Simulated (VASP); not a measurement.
# Li3Zn (I4/mmm) in VASP: a series of runs, part 2 of 2

VASP 6.6.1.

## Step 4: Single point, LDA

File INCAR:

```
PREC = Accurate ; ENCUT = 750
EDIFF = 1E-6 ; ISMEAR = -1
SIGMA = 0.1 ; LREAL = False
LASPH = True ; NELM = 120
ALGO = Normal ; ISIF = 2
LWAVE = False ; LCHARG = False
GGA = CA ; NBANDS = 18
GGA_COMPAT = False
```

File KPOINTS:

```
regular mesh
0
Gamma
  7 7 7
```

File POSCAR:

```
Li3Zn
1.0
   -2.1418210000      2.1418210000      3.4818170000
    2.1418210000     -2.1418210000      3.4818170000
    2.1418210000      2.1418210000     -3.4818170000
Li Zn
3 1
Direct
    0.7500000000      0.2500000000      0.5000000000
    0.2500000000      0.7500000000      0.5000000000
    0.5000000000      0.5000000000      0.0000000000
    0.0000000000      0.0000000000      0.0000000000
```

Potentials or basis: VASP PAW LDA potentials, release 64 (Li_sv, Zn).

On the command line:

```
$ cat potpaw_LDA.64/Li_sv/POTCAR potpaw_LDA.64/Zn/POTCAR > POTCAR
$ mpirun -np 1 vasp_std > vasp.out
```

OUTCAR:

```text
PREC = Accurate
   ENCUT = 750
   EDIFF = 1E-6
   ISMEAR = -1
   LREAL = False
   LASPH = True
   NELM = 120
   ISIF = 2
   GGA = CA

 ion  position               nearest neighbor table
   1  0.750  0.250  0.500-   4 2.76   4 2.76   4 2.76   4 2.76
   2  0.250  0.750  0.500-   4 2.76   4 2.76   4 2.76   4 2.76
   3  0.500  0.500  0.000-
   4  0.000  0.000  0.000-   1 2.76   2 2.76   1 2.76   2 2.76   1 2.76   2 2.76   1 2.76   2 2.76

  LATTYP: Found a body centered tetragonal cell.
 ALAT       =     4.2836420000
 C/A-ratio  =     1.6256339816

  Lattice vectors:

 A1 = (  -2.1418210000,   2.1418210000,   3.4818170000)
 A2 = (   2.1418210000,  -2.1418210000,   3.4818170000)
 A3 = (   2.1418210000,   2.1418210000,  -3.4818170000)

Analysis of symmetry for initial positions (statically):
=====================================================================
 Subroutine PRICEL returns:
 Original cell was already a primitive cell.

 Routine SETGRP: Setting up the symmetry group for a
 body centered tetragonal supercell.

 Subroutine GETGRP returns: Found 16 space group operations
 (whereof 16 operations were pure point group operations)
 out of a pool of 16 trial point group operations.

The static configuration has the point symmetry D_4h.

Analysis of symmetry for dynamics (positions and initial velocities):
=====================================================================
 Subroutine PRICEL returns:
 Original cell was already a primitive cell.

 Routine SETGRP: Setting up the symmetry group for a
 body centered tetragonal supercell.

 Subroutine GETGRP returns: Found 16 space group operations
 (whereof 16 operations were pure point group operations)
 out of a pool of 16 trial point group operations.

The dynamic configuration has the point symmetry D_4h.

 Subroutine INISYM returns: Found 16 space group operations
 (whereof 16 operations are pure point group operations),
 and found     1 'primitive' translations

----------------------------------------------------------------------------------------

                                     Primitive cell

  volume of cell :      63.8899

  direct lattice vectors                    reciprocal lattice vectors
    -2.141821000  2.141821000  3.481817000     0.000000000  0.233446212  0.143603182
     2.141821000 -2.141821000  3.481817000     0.233446212  0.000000000  0.143603182
     2.141821000  2.141821000 -3.481817000     0.233446212  0.233446212  0.000000000

  length of vectors
     4.614958723  4.614958723  4.614958723     0.274078470  0.274078470  0.330142800

  position of ions in fractional coordinates (direct lattice)
     0.750000000  0.250000000  0.500000000
     0.250000000  0.750000000  0.500000000
     0.500000000  0.500000000  0.000000000
     0.000000000  0.000000000  0.000000000

  ion indices of the primitive-cell ions
   primitive index   ion index
                 1           1
                 2           2
                 3           3
                 4           4

----------------------------------------------------------------------------------------

 KPOINTS: regular mesh

Automatic generation of k-mesh.
 Grid dimensions read from file:
 generate k-points for:    7    7    7

 Generating k-lattice:

  Cartesian coordinates                     Fractional coordinates (reciprocal lattice)
     0.000000000  0.033349459  0.020514740     0.142857143  0.000000000  0.000000000
     0.033349459  0.000000000  0.020514740     0.000000000  0.142857143  0.000000000
     0.033349459  0.033349459  0.000000000     0.000000000  0.000000000  0.142857143

  Length of vectors
     0.039154067  0.039154067  0.047163257

  Shift w.r.t. Gamma in fractional coordinates (k-lattice)
     0.000000000  0.000000000  0.000000000

 Subroutine IBZKPT returns following result:
 ===========================================

 Found     40 irreducible k-points:

 Following reciprocal coordinates:
            Coordinates               Weight
  0.000000  0.000000  0.000000      1.000000
  0.142857  0.000000 -0.000000      8.000000
  0.285714  0.000000  0.000000      8.000000
  0.428571  0.000000 -0.000000      8.000000
  0.142857  0.142857 -0.000000      8.000000
  0.285714  0.142857 -0.000000     16.000000
[... 16 lines left out ...]
 -0.142857  0.285714  0.142857      8.000000
 -0.428571  0.428571  0.142857      8.000000
 [... further k-points ...]
   k-points           NKPTS =     40   k-points in BZ     NKDIM =     40   number of bands    NBANDS=     18
   number of dos      NEDOS =    301   number of ions     NIONS =      4
   total plane-waves  NPLWV =  74088
   dimension x,y,z NGX =    42 NGY =   42 NGZ =   42
   dimension x,y,z NGXF=    84 NGYF=   84 NGZF=   84
   ions per type =               3   1
   NGX,Y,Z   is equivalent  to a cutoff of  15.13, 15.13, 15.13 a.u.
   NGXF,Y,Z  is equivalent  to a cutoff of  30.26, 30.26, 30.26 a.u.
 SYSTEM =  unknown system
   PREC   = accura    normal or accurate (medium, high low for compatibility)
   ISTART =      0    job   : 0-new  1-cont  2-samecut
   ICHARG =      2    charge: 1-file 2-atom 10-const
   ISPIN  =      1    spin polarized calculation?
   LNONCOLLINEAR =      F non collinear calculations
   LSORBIT =      F    spin-orbit coupling
   LASPH  =      T    aspherical Exc in radial PAW
   ENCUT  =  750.0 eV  55.12 Ry    7.42 a.u.  10.31 10.31 10.31*2*pi/ulx,y,z
   NELM   =    120;   NELMIN=  2; NELMDL= -5     # of ELM steps
   EDIFF  = 0.1E-05   stopping-criterion for ELM
   LREAL  =      F    real-space projection
   EDIFFG = 0.1E-04   stopping-criterion for IOM
   NSW    =      0    number of steps for IOM
   IBRION =     -1    ionic relax: 0-MD 1-quasi-New 2-CG
   NFREE  =      0    steps in history (QN), initial steepest desc. (CG)
   ISIF   =      2    stress and relaxation
   ISYM   =      2    0-nonsym 1-usesym 2-fastsym
   POTIM  = 0.5000    time-step for ionic-motion
   TEBEG  =    0.0;   TEEND  =   0.0 temperature during run
   PSTRESS=    0.0 pullay stress
   NELECT =      21.0000    total number of electrons
   NUPDOWN=      -1.0000    fix difference up-down
   EMIN   =  10.00;   EMAX   =-10.00  energy-range for DOS
   EFERMI =   0.00;   METHOD = LEGACY
   ISMEAR =    -1;   SIGMA  =   0.10  broadening in eV -4-tet -1-fermi 0-gaus
   EFERMI_NEDOS =   21; number of points for ismear=-14 and -15
   IALGO  =     38    algorithm
   IMIX   =      4    mixing-type and parameters
     AMIX     =   0.40;   BMIX     =  1.00
     AMIX_MAG =   1.60;   BMIX_MAG =  1.00
  volume/ion in A,a.u.               =      15.97       107.79
  Fermi-wavevector in a.u.,A,eV,Ry     =   1.129806  2.135024 17.367311  1.276461
  Thomas-Fermi vector in A             =   2.266500
   LORBIT       =      0    0 simple, 1 ext, 2 COOP (PROOUT), +10 PAW based schemes
   GGA     = CA    functional components
   LHFCALC =     F    Hartree Fock is set to
   AEXX    =    0.0000 exact exchange contribution
   IVDW    =     0    specifies the selected vdW correction
   LEPSILON=     F    determine dielectric tensor
   LRPA    =     F    only Hartree local field effects (RPA)
 non-spin polarized calculation
  energy-cutoff  :      750.00
  volume of cell :       63.89
 maximum number of plane-waves:      3020
 NGX is ok and might be reduce to    42
   NGX = 21   NGY = 21   NGZ = 21

 number of electron      21.0000006 magnetization

 Free energy of the ion-electron system (eV)
  ---------------------------------------------------
  ext. energy  EPLUGINS =         0.00000000
  ---------------------------------------------------
  free energy    TOTEN  =        -8.40789817 eV

  energy without entropy =       -8.35171544  energy(sigma->0) =       -8.37980681

 E-fermi :   1.3836     XC(G=0):  -8.7675

 val. band max:        1.3576246089   @ k =  -0.2857   0.1429  -0.0000
 cond. band min:       1.4122584396   @ k =  -0.4286   0.2857   0.0000
 fundamental gap:      0.0546338307
 Fermi energy:         1.3835873492

 k-point     1 :       0.0000    0.0000    0.0000
  band No.  band energies     occupation
      1     -43.9177      2.00000
      2     -43.6025      2.00000
      3     -43.5875      2.00000
      4      -5.6843      2.00000
      5      -5.6655      2.00000
      6      -5.6655      2.00000
[... 481 lines left out ...]
      5      -5.6620      2.00000
      6      -5.6273      2.00000
[... 10 lines left out ...]
     17      10.9522      0.00000
     18      11.3818      0.00000

 [... further k-points ...]

------------------------ aborting loop because EDIFF is reached ----------------------------------------

  FORCE on cell =-STRESS in cart. coord.  units (eV):
  Direction    XX          YY          ZZ          XY          YZ          ZX
  --------------------------------------------------------------------------------------
  -------------------------------------------------------------------------------------
  Total       -0.7461041     -0.7461041     -0.7529561      0.0000000     -0.0000000      0.0000000
  in kB      -18.7101700    -18.7101700    -18.8819989      0.0000000     -0.0000000      0.0000000
  external PRESSURE =     -18.7674463 kB  Pullay stress =       0.0000000 kB

 VOLUME and BASIS-vectors are now :
 -----------------------------------------------------------------------------
  energy-cutoff  :      750.00
  volume of cell :       63.89
      direct lattice vectors                 reciprocal lattice vectors
    -2.141821000  2.141821000  3.481817000     0.000000000  0.233446212  0.143603182
     2.141821000 -2.141821000  3.481817000     0.233446212  0.000000000  0.143603182
     2.141821000  2.141821000 -3.481817000     0.233446212  0.233446212  0.000000000

 POSITION                                       TOTAL-FORCE (eV/Angst)
 -----------------------------------------------------------------------------------
      0.00000      2.14182      1.74091         0.000000      0.000000      0.000000
      2.14182      0.00000      1.74091        -0.000000     -0.000000     -0.000000
      0.00000      0.00000      3.48182        -0.000000      0.000000      0.000000
      0.00000      0.00000      0.00000        -0.000000      0.000000      0.000000
 -----------------------------------------------------------------------------------
    total drift:                               -0.000000     -0.000000      0.000000

  FREE ENERGIE OF THE ION-ELECTRON SYSTEM (eV)
  ---------------------------------------------------
  free  energy   TOTEN  =        -8.4078981743 eV

  energy  without entropy=       -8.3517154447  energy(sigma->0) =       -8.37980681
```

OSZICAR:

```text
N       E                     dE             d eps       ncg     rms          rms(c)
DAV:   1     0.111679608239E+03    0.11168E+03   -0.12096E+04  1440   0.164E+03
DAV:   2     0.649772251122E+01   -0.10518E+03   -0.10209E+03  1466   0.335E+02
DAV:   3    -0.809673415786E+01   -0.14594E+02   -0.14453E+02  2684   0.737E+01
DAV:   4    -0.869872437890E+01   -0.60199E+00   -0.59929E+00  1802   0.189E+01
DAV:   5    -0.872975113756E+01   -0.31027E-01   -0.31018E-01  2246   0.322E+00    0.279E+00
DAV:   6    -0.844473309639E+01    0.28502E+00   -0.15798E+00  1684   0.178E+01    0.157E+00
DAV:   7    -0.841696294122E+01    0.27770E-01   -0.12176E-01  1912   0.427E+00    0.458E-01
DAV:   8    -0.840839306966E+01    0.85699E-02   -0.11437E-02  1888   0.849E-01    0.116E-01
DAV:   9    -0.840792096590E+01    0.47210E-03   -0.10988E-03  2270   0.285E-01    0.348E-02
DAV:  10    -0.840789776061E+01    0.23205E-04   -0.10955E-04  1752   0.651E-02    0.753E-03
DAV:  11    -0.840789817428E+01   -0.41367E-06   -0.58660E-06  1960   0.222E-02
   1 F= -.84078982E+01 E0= -.83798068E+01  d E =-.561827E-01
```

stdout:

```text
POSCAR found type information on POSCAR LiZn
 POSCAR found :  2 types and       4 ions
 scaLAPACK will be used
 LDA part: xc-table for (Slater(with rela. corr.)+CA(PZ))
 , standard interpolation
 POSCAR, INCAR and KPOINTS ok, starting setup
 FFT: planning ... GRIDC
 FFT: planning ... GRID_SOFT
 FFT: planning ... GRID
 WAVECAR not read
 entering main loop
```

It took 36 s on 1 thread of Intel Xeon 6975P-C (Granite Rapids), shared host; peak memory 0.25 GiB.

What came out:

```
Free energy            : -8.4079 eV
Pressure               : -1.9 GPa
Band gap on the k mesh : zero (an odd number of electrons rules out a gap without spin polarisation)
```

Levels at points of the mesh, in eV from the Fermi level:
| k point | band 8 | band 9 | band 10 | band 11 | band 12 | band 13 |
| --- | --- | --- | --- | --- | --- | --- |
| (0.00, 0.00, 0.00) | -7.00 | -5.76 | 3.08 | 3.08 | 3.30 | 4.02 |

## Step 5: The runs side by side

| level | potentials or basis | gap on the mesh (eV) | pressure (GPa) |
| --- | --- | --- | --- |
| BLYP | VASP PAW PBE potentials, release 64 (Li_sv, Zn) | none | 1.1 |
| PBEsol | VASP PAW PBE potentials, release 64 (Li_sv, Zn) | none | -0.2 |
| LDA | VASP PAW LDA potentials, release 64 (Li_sv, Zn) | none | -1.9 |

Alike in all rows: task single point; no spin polarisation; cell as given; k mesh 7 × 7 × 7; cutoff (eV) 750; smearing fermi-dirac 0.1 eV.

Caveats: the PAW data sets were made with another functional, which shifts forces and pressure a little (at least some runs).

Absolute energies hang on the potentials; compare differences alone.

The gap in the log of VASP goes by the Fermi energy; the results here count the filled bands.